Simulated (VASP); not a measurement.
# BaFeO3 (Pm-3m) in VASP: a series of runs

The runs below take BaFeO3 through single point, with PBEsol+U.

Everything below comes from runs of VASP 6.6.1. Logs are shortened: lines on timing, memory, paths and dates and some standing lists are left out, and cuts for length are marked.

## Step 1: The cell of the first run

It takes space group Pm-3m (No. 221, cubic). Conventional cell: a = 3.939 Å, b = 3.939 Å, c = 3.939 Å, α = 90.00°, β = 90.00°, γ = 90.00°. Within 3.7 Å of Ba (site symmetry m-3m) lie 12 O at 2.78 Å and 8 Fe at 3.41 Å. Within 2.6 Å of Fe (site symmetry m-3m) lie 6 O at 1.97 Å. O (site symmetry 4/mmm) has 2 Fe at 1.97 Å within 2.6 Å.

## Step 2: Single point, PBEsol+U, collinear spin, ferromagnetic start

INCAR reads:

```
PREC     = Accurate       # precision mode
ENCUT    = 600            # plane-wave cutoff, eV
EDIFF    = 1E-6           # SCF threshold, eV
ISMEAR   = 0              # smearing method
SIGMA    = 0.1            # smearing width, eV
LREAL    = False          # projectors in reciprocal space
LASPH    = True           # aspherical terms in the spheres
NELM     = 200            # most SCF steps
ALGO     = Normal         # electronic algorithm
ISIF     = 2              # what is computed and relaxed
LWAVE    = False          # write WAVECAR
LCHARG   = True           # write CHGCAR
ISPIN    = 2              # spin polarisation
MAGMOM   = 0 3.83 0 0 0   # initial moments
LORBIT   = 11             # projections on sites
LMAXMIX  = 4              # l up to which the mixer works
LDAU     = True           # DFT+U
LDAUTYPE = 2            
LDAUL    = -1 2 -1        # shell
LDAUU    = 0 4 0          # U, eV
LDAUJ    = 0 0 0        
LDAUPRINT= 1            
GGA      = PS             # functional
LELF     = True           # ELF
LVHAR    = True         
NBANDS   = 30             # bands
GGA_COMPAT= False
```

KPOINTS reads:

```
Automatic mesh
0
Gamma
  10 10 10
```

POSCAR reads:

```
BaFeO3
1.0
    3.9385414566      0.0000000000      0.0000000000
    0.0000000000      3.9385414566      0.0000000000
    0.0000000000      0.0000000000      3.9385414566
Ba Fe O
1 1 3
Direct
    0.0000000000      0.0000000000      0.0000000000
    0.5000000000      0.5000000000      0.5000000000
    0.5000000000      0.5000000000      0.0000000000
    0.0000000000      0.5000000000      0.5000000000
    0.5000000000      0.0000000000      0.5000000000
```

Potentials or basis: VASP PAW PBE potentials, release 64 (Ba_sv, Fe, O).

Command:

```bash
$ cat potpaw_PBE.64/Ba_sv/POTCAR potpaw_PBE.64/Fe/POTCAR potpaw_PBE.64/O/POTCAR > POTCAR
$ mpirun -np 1 vasp_std > vasp.out
```

OUTCAR:

```text
PREC = Accurate
   ENCUT = 600
   EDIFF = 1E-6
   ISMEAR = 0
   LREAL = False
   LASPH = True
   NELM = 200
   ISIF = 2
   ISPIN = 2
   LORBIT = 11
   GGA = PS

 ion  position               nearest neighbor table
   1  0.000  0.000  0.000-   3 2.78   4 2.78   5 2.78   4 2.78   5 2.78   3 2.78   4 2.78   4 2.78
                             3 2.78   5 2.78   5 2.78   3 2.78   2 3.41   2 3.41   2 3.41   2 3.41
   2  0.500  0.500  0.500-   3 1.97   4 1.97   5 1.97   3 1.97   5 1.97   4 1.97   1 3.41   1 3.41
                             1 3.41   1 3.41   1 3.41   1 3.41   1 3.41   1 3.41
   3  0.500  0.500  0.000-   2 1.97   2 1.97   1 2.78   1 2.78   1 2.78   1 2.78
   4  0.000  0.500  0.500-   2 1.97   2 1.97   1 2.78   1 2.78   1 2.78   1 2.78
   5  0.500  0.000  0.500-   2 1.97   2 1.97   1 2.78   1 2.78   1 2.78   1 2.78

  LATTYP: Found a simple cubic cell.
 ALAT       =     3.9385414566

  Lattice vectors:

 A1 = (   3.9385414566,   0.0000000000,   0.0000000000)
 A2 = (   0.0000000000,   3.9385414566,   0.0000000000)
 A3 = (   0.0000000000,   0.0000000000,   3.9385414566)

Analysis of symmetry for initial positions (statically):
=====================================================================
 Subroutine PRICEL returns:
 Original cell was already a primitive cell.

 Routine SETGRP: Setting up the symmetry group for a
 simple cubic supercell.

 Subroutine GETGRP returns: Found 48 space group operations
 (whereof 48 operations were pure point group operations)
 out of a pool of 48 trial point group operations.

The static configuration has the point symmetry O_h .

Analysis of symmetry for dynamics (positions and initial velocities):
=====================================================================
 Subroutine PRICEL returns:
 Original cell was already a primitive cell.

 Routine SETGRP: Setting up the symmetry group for a
 simple cubic supercell.

 Subroutine GETGRP returns: Found 48 space group operations
 (whereof 48 operations were pure point group operations)
 out of a pool of 48 trial point group operations.
[... 190 lines left out ...]
  o =  0.3043  v =  0.0000  0.0000  0.0000  0.0000  0.0000  0.0000 -0.0000 -0.0772  0.0000  0.9970      0.0000  0.0000  0.0000  0.0000  0.0000  0.0000  0.0000  0.0000  0.0000  0.0000
  o =  0.9292  v =  0.0000 -0.0000  0.0205 -0.0000 -0.9998  0.0000  0.0000  0.0000  0.0000  0.0000      0.0000  0.0000  0.0000  0.0000  0.0000  0.0000  0.0000  0.0000  0.0000  0.0000
  o =  0.9292  v =  0.0000 -0.0000 -0.9998  0.0000 -0.0205  0.0000  0.0000  0.0000  0.0000  0.0000      0.0000  0.0000  0.0000  0.0000  0.0000  0.0000  0.0000  0.0000  0.0000  0.0000
  o =  0.9859  v =  0.0000  0.9998 -0.0000 -0.0218 -0.0000  0.0000  0.0000  0.0000  0.0000  0.0000      0.0000  0.0000  0.0000  0.0000  0.0000  0.0000  0.0000  0.0000  0.0000  0.0000
  o =  0.9859  v =  0.0000  0.0218  0.0000  0.9998 -0.0000  0.0000  0.0000  0.0000  0.0000  0.0000      0.0000  0.0000  0.0000  0.0000  0.0000  0.0000  0.0000  0.0000  0.0000  0.0000
  o =  0.9859  v =  1.0000  0.0000  0.0000  0.0000  0.0000  0.0000  0.0000  0.0000  0.0000  0.0000      0.0000  0.0000  0.0000  0.0000  0.0000  0.0000  0.0000  0.0000  0.0000  0.0000

 number of electron      35.9999988 magnetization       4.1558640

 Free energy of the ion-electron system (eV)
  ---------------------------------------------------
  ext. energy  EPLUGINS =         0.00000000
  ---------------------------------------------------
  free energy    TOTEN  =       -33.98029612 eV

  energy without entropy =      -33.97277832  energy(sigma->0) =      -33.97653722

 E-fermi :   2.8395     XC(G=0): -11.6549

 val. band max:        2.8312262812   @ k =   0.5000   0.4000   0.3000
 cond. band min:       2.8505656277   @ k =   0.2000   0.2000   0.2000
 fundamental gap:      0.0193393465
 Fermi energy:         2.8395394750

 spin component 1

 k-point     1 :       0.0000    0.0000    0.0000
  band No.  band energies     occupation
      1     -21.6785      1.00000
      2     -14.6037      1.00000
      3     -13.6968      1.00000
      4     -13.6968      1.00000
      5      -6.9089      1.00000
      6      -6.9089      1.00000
[... 1577 lines left out ...]
     29      18.6675      0.00000
     30      19.1133      0.00000

 [... further k-points ...]

------------------------ aborting loop because EDIFF is reached ----------------------------------------

  FORCE on cell =-STRESS in cart. coord.  units (eV):
  Direction    XX          YY          ZZ          XY          YZ          ZX
  --------------------------------------------------------------------------------------
  -------------------------------------------------------------------------------------
  Total        0.3678416      0.3678416      0.3678416      0.0000000     -0.0000000     -0.0000000
  in kB        9.6463978      9.6463978      9.6463978      0.0000000     -0.0000000     -0.0000000
  external PRESSURE =       9.6463978 kB  Pullay stress =       0.0000000 kB

 VOLUME and BASIS-vectors are now :
 -----------------------------------------------------------------------------
  energy-cutoff  :      600.00
  volume of cell :       61.10
      direct lattice vectors                 reciprocal lattice vectors
     3.938541457  0.000000000  0.000000000     0.253901098  0.000000000  0.000000000
     0.000000000  3.938541457  0.000000000     0.000000000  0.253901098  0.000000000
     0.000000000  0.000000000  3.938541457     0.000000000  0.000000000  0.253901098

 POSITION                                       TOTAL-FORCE (eV/Angst)
 -----------------------------------------------------------------------------------
      0.00000      0.00000      0.00000         0.000000      0.000000      0.000000
      1.96927      1.96927      1.96927         0.000000      0.000000      0.000000
      1.96927      1.96927      0.00000         0.000000      0.000000      0.000000
      0.00000      1.96927      1.96927         0.000000      0.000000      0.000000
      1.96927      0.00000      1.96927         0.000000      0.000000      0.000000
 -----------------------------------------------------------------------------------
    total drift:                                0.000000     -0.000000     -0.000000

  FREE ENERGIE OF THE ION-ELECTRON SYSTEM (eV)
  ---------------------------------------------------
  free  energy   TOTEN  =       -33.9802961243 eV

  energy  without entropy=      -33.9727783240  energy(sigma->0) =      -33.97653722

 total charge

# of ion       s       p       d       tot
------------------------------------------
    1        2.006   5.640   0.360   8.006
    2        0.412   0.630   5.859   6.901
    3        1.561   3.398   0.000   4.958
    4        1.561   3.398   0.000   4.958
    5        1.561   3.398   0.000   4.958
--------------------------------------------------
tot          7.100  16.463   6.219  29.783

 magnetization (x)

# of ion       s       p       d       tot
------------------------------------------
    1        0.001   0.003   0.006   0.010
    2        0.029   0.029   3.744   3.802
    3        0.010   0.075   0.000   0.085
    4        0.010   0.075   0.000   0.085
    5        0.010   0.075   0.000   0.085
--------------------------------------------------
tot          0.061   0.256   3.749   4.066
```

OSZICAR:

```text
N       E                     dE             d eps       ncg     rms          rms(c)
DAV:   1     0.331594800605E+03    0.33159E+03   -0.18743E+04  6728   0.141E+03
DAV:   2    -0.124903604694E+02   -0.34409E+03   -0.31213E+03  7156   0.345E+02
DAV:   3    -0.449374328576E+02   -0.32447E+02   -0.31640E+02  8114   0.116E+02
DAV:   4    -0.458298344053E+02   -0.89240E+00   -0.88861E+00  8954   0.187E+01
DAV:   5    -0.458471619740E+02   -0.17328E-01   -0.17320E-01  8244   0.229E+00    0.288E+01
DAV:   6    -0.418367033955E+02    0.40105E+01   -0.48123E+01  8994   0.943E+01    0.614E+01
DAV:   7    -0.346558249520E+02    0.71809E+01   -0.36252E+01  7502   0.116E+02    0.153E+01
DAV:   8    -0.341370144041E+02    0.51881E+00   -0.32077E+00  9346   0.286E+01    0.810E+00
DAV:   9    -0.339758062920E+02    0.16121E+00   -0.10610E+00  9644   0.175E+01    0.515E+00
DAV:  10    -0.340230433161E+02   -0.47237E-01   -0.20717E-01  9602   0.359E+00    0.378E+00
DAV:  11    -0.339928488169E+02    0.30194E-01   -0.55240E-02  7540   0.402E+00    0.189E+00
DAV:  12    -0.339798762594E+02    0.12973E-01   -0.31721E-02  8740   0.316E+00    0.474E-01
DAV:  13    -0.339798735452E+02    0.27142E-05   -0.63162E-03  9578   0.911E-01    0.214E-01
DAV:  14    -0.339802240456E+02   -0.35050E-03   -0.82093E-04  8250   0.206E-01    0.141E-01
DAV:  15    -0.339802926511E+02   -0.68605E-04   -0.13573E-04  9162   0.183E-01    0.121E-01
DAV:  16    -0.339802892960E+02    0.33550E-05   -0.10099E-04  8650   0.174E-01    0.226E-02
DAV:  17    -0.339802961062E+02   -0.68102E-05   -0.65834E-06  8596   0.261E-02    0.299E-02
DAV:  18    -0.339802961243E+02   -0.18065E-07   -0.32053E-06  6208   0.321E-02
   1 F= -.33980296E+02 E0= -.33976537E+02  d E =-.751780E-02  mag=     4.1580
```

stdout:

```text
POSCAR found type information on POSCAR BaFeO
 POSCAR found :  3 types and       5 ions
 scaLAPACK will be used
 -----------------------------------------------------------------------------
|                                                                             |
|                                                                             |
|     You enforced a specific xc type in the INCAR file but a different       |
|     I HOPE YOU KNOW WHAT YOU ARE DOING!                                     |
|                                                                             |
 -----------------------------------------------------------------------------

 LDA part: xc-table for (Slater+PW92), standard interpolation
 POSCAR, INCAR and KPOINTS ok, starting setup
 FFT: planning ... GRIDC
 FFT: planning ... GRID_SOFT
 FFT: planning ... GRID
 WAVECAR not read
 entering main loop
```

It took 2.7 min on 1 thread of Oxide Virtual Turin-like, shared host; peak memory 0.31 GiB.

What came out:

```
Free energy                                           : -33.9803 eV
Pressure                                              : 1.0 GPa
Net moment                                            : 4.16 μB per cell
Site moments                                          : Ba +0.01; Fe +3.80; O +0.09 μB
Valence electrons inside the program's atomic spheres : Ba 8.01; Fe 6.90; O 4.96
```

Eigenvalues of the final occupation matrices:
```csv
site,spin,trace,eigenvalues
site 2 d,1,4.82,0.93 0.93 0.99 0.99 0.99
site 2 d,2,1.07,0.15 0.15 0.15 0.30 0.30
```

Caveat: the PAW data sets were made with another functional, which shifts forces and pressure a little; spin-orbit coupling is left out, which moves the levels of the heavy elements; a cell with one magnetic atom can't hold antiferromagnetic order, which such compounds often take.

## Step 3: Single point, PBEsol+U, collinear spin, ferromagnetic start

INCAR reads:

```
SYSTEM = BaFeO3
  PREC = Accurate
  ENCUT = 600
  EDIFF = 1E-6
  ISMEAR = -1
  SIGMA = 0.05
  LREAL = .False.
  LASPH = .True.
  NELM = 200
  ALGO = Normal
  ISIF = 2
  LWAVE = .False.
  LCHARG = .False.
  ISPIN = 2
  MAGMOM = 0 3.83 0 0 0
  LORBIT = 11
  LMAXMIX = 4
  LDAU = .True.
  LDAUTYPE = 2
  LDAUL = -1 2 -1
  LDAUU = 0 4 0
  LDAUJ = 0 0 0
  LDAUPRINT = 1
  GGA = PS
  NBANDS = 30
  GGA_COMPAT = .False.
```

KPOINTS reads:

```
regular mesh
0
Gamma
  10 10 10
  0 0 0
```

POSCAR is that of step 2.

Potentials or basis: VASP PAW PBE potentials, release 64 (Ba_sv, Fe, O).

Command:

```bash
$ cat potpaw_PBE.64/Ba_sv/POTCAR potpaw_PBE.64/Fe/POTCAR potpaw_PBE.64/O/POTCAR > POTCAR
$ mpirun -np 1 vasp_std > vasp.out
```

Wall time 3.1 min (1 thread of Oxide Virtual Turin-like, shared host); peak memory 0.31 GiB.

The run converged. Its results:

```yaml
Free_energy: -33.9827 eV
Pressure: 1.0 GPa
Net_moment: 4.15 μB per cell
Site_moments: Ba +0.01; Fe +3.80; O +0.08 μB
Valence_electrons_inside_the_program's_atomic_spheres: Ba 8.01; Fe 6.90; O 4.96
```

Levels at points of the mesh, in eV from the Fermi level:
Spin up:
| k point | band 16 | band 17 | band 18 | band 19 | band 20 | band 21 | band 22 | band 23 | band 24 | band 25 |
| --- | --- | --- | --- | --- | --- | --- | --- | --- | --- | --- |
| (0.00, 0.00, 0.00) | -1.30 | -1.30 | -1.30 | -0.30 | -0.30 | -0.30 | 5.12 | 5.12 | 6.93 | 8.15 |
| (0.50, 0.00, 0.00) | -2.17 | -1.11 | -1.11 | -0.77 | -0.77 | -0.76 | 7.24 | 7.88 | 8.58 | 10.05 |
| (0.50, 0.50, 0.00) | -1.54 | -1.54 | -1.02 | -1.02 | -0.27 | 1.56 | 8.12 | 8.41 | 10.07 | 10.07 |
| (0.50, 0.50, 0.50) | -0.84 | -0.18 | -0.18 | -0.18 | 1.57 | 1.57 | 6.80 | 6.80 | 6.80 | 10.80 |
Spin down:
```tsv
k point	band 12	band 13	band 14	band 15	band 16	band 17	band 18	band 19	band 20	band 21
(0.00, 0.00, 0.00)	-1.04	-1.04	-0.12	-0.12	-0.12	0.91	0.91	0.91	1.40	1.40
(0.50, 0.00, 0.00)	-1.95	-1.72	-1.72	-0.95	-0.95	0.99	1.40	2.25	2.25	3.03
(0.50, 0.50, 0.00)	-2.65	-2.65	-0.76	-0.76	0.00	2.05	2.20	2.20	2.40	4.78
(0.50, 0.50, 0.50)	-2.15	-2.15	0.10	0.10	0.10	2.68	2.68	2.68	4.78	4.78
```

Eigenvalues of the final occupation matrices:
| site | spin | trace | eigenvalues |
| --- | --- | --- | --- |
| site 2 d | 1 | 4.82 | 0.93 0.93 0.99 0.99 0.99 |
| site 2 d | 2 | 1.07 | 0.15 0.15 0.15 0.30 0.30 |

Caveat: the PAW data sets were made with another functional, which shifts forces and pressure a little; spin-orbit coupling is left out, which moves the levels of the heavy elements; a cell with one magnetic atom can't hold antiferromagnetic order, which such compounds often take. The state reached can hang on the start; a lower one may exist.
